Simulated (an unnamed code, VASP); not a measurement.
# AlClO (AlClO monolayer (from Pmmn)): VASP beside the unnamed code, part 2 of 2

One calculation is typed for both programs; each brings its own data sets. How far apart do they land? Of the first pair: The structure shown is the start of the unnamed-code relaxation below; VASP solves that cell, so the two are compared at the walk's first step.

VASP 6.6.1 and the unnamed code.

So far: The structure; the unnamed code: relaxation, PBEsol; VASP: single point, PBEsol, start cell, pair 1.

## Step 3: VASP: single point, PBEsol, start cell, pair 1 (continued)

Level of this step: PBEsol; plane waves and PAW (Al, Cl, O) (VASP).

Numbers of over 12 decimals in the logs are rounded to 6 here.

Parts of OUTCAR (step 3):

```text
ion  position               nearest neighbor table
   1  0.000  0.000  0.450-   5 1.81   5 1.81   6 2.06   6 2.06   3 2.52   3 2.52   2 2.77   2 2.77
                             2 2.77   2 2.77
   2  0.500  0.500  0.417-   6 1.81   6 1.81   5 2.06   5 2.06   4 2.52   4 2.52   1 2.77   1 2.77
                             1 2.77   1 2.77
   3  0.000  0.500  0.503-   1 2.52   1 2.52
   4  0.500  0.000  0.364-   2 2.52   2 2.52
   5  0.500  0.000  0.447-   1 1.81   1 1.81   2 2.06   2 2.06
   6  0.000  0.500  0.419-   2 1.81   2 1.81   1 2.06   1 2.06

  LATTYP: Found a simple orthorhombic cell.
 ALAT       =     3.6100000000
 B/A-ratio  =     1.0027700831
 C/A-ratio  =     9.1423817175

 Subroutine GETGRP returns: Found  8 space group operations
 (whereof  4 operations were pure point group operations)

The static configuration has the point symmetry C_2v.
 The point group associated with its full space group is D_2h.

 Found     25 irreducible k-points:

   k-points           NKPTS =     25   k-points in BZ     NKDIM =     25   number of bands    NBANDS=     22

   dimension x,y,z NGX =    28 NGY =   28 NGZ =  250
   dimension x,y,z NGXF=    56 NGYF=   56 NGZF=  500

   ENCUT  =  520.0 eV  38.22 Ry    6.18 a.u.   6.73  6.71 61.37*2*pi/ulx,y,z

   NELECT =      32.0000    total number of electrons

 k-points in reciprocal lattice and weights: Automatic mesh
   0.00000000  0.00000000  0.00000000       0.012
   0.11111111  0.00000000  0.00000000       0.025
   0.22222222  0.00000000  0.00000000       0.025
   0.33333333  0.00000000  0.00000000       0.025
   0.44444444  0.00000000  0.00000000       0.025
   0.00000000  0.11111111  0.00000000       0.025
   0.11111111  0.11111111  0.00000000       0.049
   0.22222222  0.11111111  0.00000000       0.049
   0.33333333  0.11111111  0.00000000       0.049
[...]
0.33333333  0.44444444  0.00000000       0.049
   0.44444444  0.44444444  0.00000000       0.049

 dipolmoment           0.000000      0.000000      0.000001 electrons x Angstroem

 average (electrostatic) potential at core
       1 -85.5514       2 -85.5514       3 -99.2097       4 -99.2097       5 -80.9590
       6 -80.9590

 E-fermi :  -3.8079

 k-point     1 :       0.0000    0.0000    0.0000
  band No.  band energies     occupation
    ...
     12      -6.6180      2.00000
     13      -6.4047      2.00000
     14      -6.2015      2.00000
     15      -5.8609      2.00000
     16      -5.7167      2.00000
     17      -1.9744      0.00000
     18      -1.7308      0.00000
     19       0.9601      0.00000
     20       1.1719      0.00000
     21       2.0971      0.00000
    ...

 k-point     2 :       0.1111    0.0000    0.0000
  band No.  band energies     occupation
    ...
     12      -6.6273      2.00000
     13      -6.4008      2.00000
     14      -6.3232      2.00000
     15      -6.0758      2.00000
     16      -5.8039      2.00000
     17      -1.7483      0.00000
     18      -1.4916      0.00000
     19       0.9775      0.00000
     20       0.9873      0.00000
     21       2.2372      0.00000
    ...

 k-point     3 :       0.2222    0.0000    0.0000
  band No.  band energies     occupation
    ...
     12      -6.6500      2.00000
     13      -6.6269      2.00000
     14      -6.4795      2.00000
     15      -6.3958      2.00000
     16      -5.9655      2.00000
     17      -1.2387      0.00000
     18      -0.8895      0.00000
     19       0.5981      0.00000
     20       0.8994      0.00000
     21       2.6031      0.00000
    ...

  Total        1.8105194    -10.3066738     -0.5586525      0.0000000      0.0000000      0.0000000
  in kB        6.7256062    -38.2865991     -2.0752480      0.0000000      0.0000000      0.0000000
  external PRESSURE =     -11.2120803 kB  Pullay stress =       0.0000000 kB

  energy-cutoff  :      520.00
  volume of cell :      431.30
      direct lattice vectors                 reciprocal lattice vectors
     3.620000000  0.000000000  0.000000000     0.276243094  0.000000000  0.000000000
     0.000000000  3.610000000  0.000000000     0.000000000  0.277008310  0.000000000
     0.000000000  0.000000000 33.003998000     0.000000000  0.000000000  0.030299359

 POSITION                                       TOTAL-FORCE (eV/Angst)
 -----------------------------------------------------------------------------------
      0.00000      0.00000     14.83790         0.000000      0.000000      2.749751
      1.81000      1.80500     13.76410         0.000000      0.000000     -2.749751
      0.00000      1.80500     16.60200         0.000000      0.000000     -0.619820
      1.81000      0.00000     12.00000         0.000000      0.000000      0.619820
      1.81000      0.00000     14.76120         0.000000      0.000000     -0.638030
      0.00000      1.80500     13.84080         0.000000      0.000000      0.638030
 -----------------------------------------------------------------------------------
    total drift:                                0.000000     -0.000000      0.000009

  FREE ENERGIE OF THE ION-ELECTRON SYSTEM (eV)
  ---------------------------------------------------
  free  energy   TOTEN  =       -35.2071868767 eV

  energy  without entropy=      -35.2071868767  energy(sigma->0) =      -35.20718688

 vacuum level on the upper side and lower side of the slab         2.333         2.333

 total charge
# of ion       s       p       d       tot
------------------------------------------
    1        0.298   0.349   0.000   0.648
    2        0.298   0.349   0.000   0.648
    3        1.591   3.497   0.000   5.088
    4        1.591   3.497   0.000   5.088
    5        1.550   3.585   0.000   5.136
    6        1.550   3.585   0.000   5.136
--------------------------------------------------
tot          6.880  14.863   0.000  21.742

[... 3 further parts left out ...]
```

## Step 4: Differences

Known differences besides the potentials themselves: the unnamed code cuts the interaction across the vacuum, VASP repeats the sheet with a dipole correction (LDIPOL); the cutoff is 420 eV in the unnamed code and 520 eV in VASP; the unnamed code makes its cores anew for this functional, VASP keeps those of its PBE data sets. Total energies have different zeros and are not compared.

Forces (eV/Å; atoms numbered as in POSCAR):

| atom | unnamed code x, y, z | VASP x, y, z |
| --- | --- | --- |
| Al1 | 0.000, 0.000, 2.732 | 0.000, 0.000, 2.750 |
| Al2 | 0.000, 0.000, -2.732 | 0.000, 0.000, -2.750 |
| Cl3 | 0.000, 0.000, -0.621 | 0.000, 0.000, -0.620 |
| Cl4 | 0.000, 0.000, 0.621 | 0.000, 0.000, 0.620 |
| O5 | 0.000, 0.000, -0.626 | 0.000, 0.000, -0.638 |
| O6 | 0.000, 0.000, 0.626 | 0.000, 0.000, 0.638 |

The forces differ by 7.3 meV/Å r.m.s., which is 0.8 % of the r.m.s. force of 0.963 eV/Å (both taken over all components). Where the cell holds vacuum, a pressure given here is an average over it and none of the material.

## Step 5: unnamed code: relaxation, PBEsol

This run makes the geometry at which the two programs are then compared.

The structure compared here is the end of the unnamed-code relaxation.

This is the run of step 2 again, met here at its other cell.

## Step 6: VASP: single point, PBEsol, relaxed cell, pair 2

The same cell, functional, mesh and smearing now go to VASP, with its own data sets.

INCAR

```
SYSTEM = AlClO
PREC = Accurate
ENCUT = 520
EDIFF = 1E-06
NELM = 120
ISMEAR = -1
SIGMA = 0.02
LREAL = .FALSE.
ALGO = Normal
GGA = PS
NBANDS = 22
LORBIT = 11
LWAVE = .FALSE.
LCHARG = .FALSE.
ISIF = 2
LDIPOL = .TRUE.
IDIPOL = 3
DIPOL = 0.5 0.5 0.433
LVHAR = .TRUE.
LASPH = .TRUE.
GGA_COMPAT = .FALSE.
EFERMI = MIDGAP
NELMDL = -8
KPAR = 2
```

POSCAR

```
AlClO
1.0
    3.6374101828      0.0000000000      0.0000000000
    0.0000000000      3.1387543740      0.0000000000
    0.0000000000      0.0000000000     33.0039977512
Al Cl O
2 2 2
Direct
    0.0000000000      0.0000000000      0.4582546042
    0.5000000000      0.5000000000      0.4083676825
    0.0000000000      0.5000000000      0.5090684832
    0.5000000000      0.0000000000      0.3575538035
    0.5000000000      0.0000000000      0.4450523337
    0.0000000000      0.5000000000      0.4215699529
```

KPOINTS

```
Automatic mesh
0
Gamma
9 9 1
0 0 0
```

PAW data sets: Al, Cl and O (PBE family, release 64).

Command:

```
mpirun -np 2 vasp_std
```

Output:

```text
[banner, memory and clock lines left out]
running    2 mpi-ranks, on    1 nodes
[...]
[... a notice as in an earlier step ...]

 LDA part: xc-table for (Slater+PW92), standard interpolation
 POSCAR, INCAR and KPOINTS ok, starting setup
[...]
entering main loop
       N       E                     dE             d eps       ncg     rms          rms(c)
DAV:   1     0.331407283955E+03    0.33141E+03   -0.11325E+04  1132   0.107E+03
DAV:   2     0.221097841056E+02   -0.30930E+03   -0.29309E+03  1750   0.237E+02
DAV:   3    -0.383838582441E+02   -0.60494E+02   -0.60181E+02  1376   0.127E+02
DAV:   4    -0.402902683296E+02   -0.19064E+01   -0.19012E+01  1382   0.279E+01
[...]
DAV:  24    -0.370481267752E+02   -0.81872E-05   -0.13057E-07   976   0.253E-03    0.207E-03
DAV:  25    -0.370481343614E+02   -0.75862E-05   -0.64907E-07   924   0.536E-03    0.264E-03
DAV:  26    -0.370481352812E+02   -0.91979E-06   -0.14178E-07   964   0.294E-03
   1 F= -.37048135E+02 E0= -.37048135E+02  d E =0.000000E+00
```

Parts of OUTCAR (step 6):

```text
  Total        0.0046354     -0.0511613     -0.0600712      0.0000000      0.0000000      0.0000000
  in kB        0.0197096     -0.2175383     -0.2554235      0.0000000      0.0000000      0.0000000
  external PRESSURE =      -0.1510841 kB  Pullay stress =       0.0000000 kB

 POSITION                                       TOTAL-FORCE (eV/Angst)
 -----------------------------------------------------------------------------------
      0.00000      0.00000     15.12423         0.000000      0.000000      0.024054
      1.81871      1.56938     13.47777         0.000000      0.000000     -0.024054
      0.00000      1.56938     16.80130         0.000000      0.000000     -0.006549
      1.81871      0.00000     11.80070         0.000000      0.000000      0.006549
      1.81871      0.00000     14.68851         0.000000      0.000000      0.006175
      0.00000      1.56938     13.91349         0.000000      0.000000     -0.006175
 -----------------------------------------------------------------------------------
    total drift:                                0.000000      0.000000     -0.000101

  FREE ENERGIE OF THE ION-ELECTRON SYSTEM (eV)
  ---------------------------------------------------
  free  energy   TOTEN  =       -37.0481352812 eV

  energy  without entropy=      -37.0481352812  energy(sigma->0) =      -37.04813528

[... 1 part as in an earlier step ...]

[... 2 further parts left out ...]
[key lines of the parts left out:]
E-fermi :  -2.4209
```

## Step 7: Side by side

Compared:

| quantity | unnamed code | VASP | difference |
| --- | --- | --- | --- |
| gap on the k mesh (eV) | 5.894 | 5.917 | -0.023 |

The largest component of a force difference here is 25 meV/Å. A gap on the mesh is an upper bound, since the band edges may lie between its points. Where the cell holds vacuum, a pressure given here is an average over it and none of the material.

## Step 8: Outcome

```yaml
r_m_s_force_difference_single_point_pbesol_start_cell_pair_1: 0.76 % of the r.m.s. force
difference_in_gap_on_the_k_mesh_single_point_pbesol_relaxed_cell_pair_2: -0.023 eV
r_m_s_force_difference_single_point_pbesol_relaxed_cell_pair_2: 8.7 meV/Å
```

In words: The r.m.s. force difference is 8.7 meV/Å (single point, PBEsol, relaxed cell, pair 2), within the 12 meV/Å picked in this series as the mark of a large difference. How closely two codes agree says nothing of how well the functional describes the real material.

[Lines on the potential files, build, host, timing and source positions are cut from VASP's logs without a mark.]

[Logs are printed without paths, hosts, clocks, repeated set-up lines and the standing remarks that a program may print on its own settings, such as how far it seeks lower states.]

[Hosts, paths, dates, database ids (printed as entryN), source tags and the programs' standing remarks are cut or masked in the printed files.]

[VASP runs that did not converge can be left out without a line of their own.]
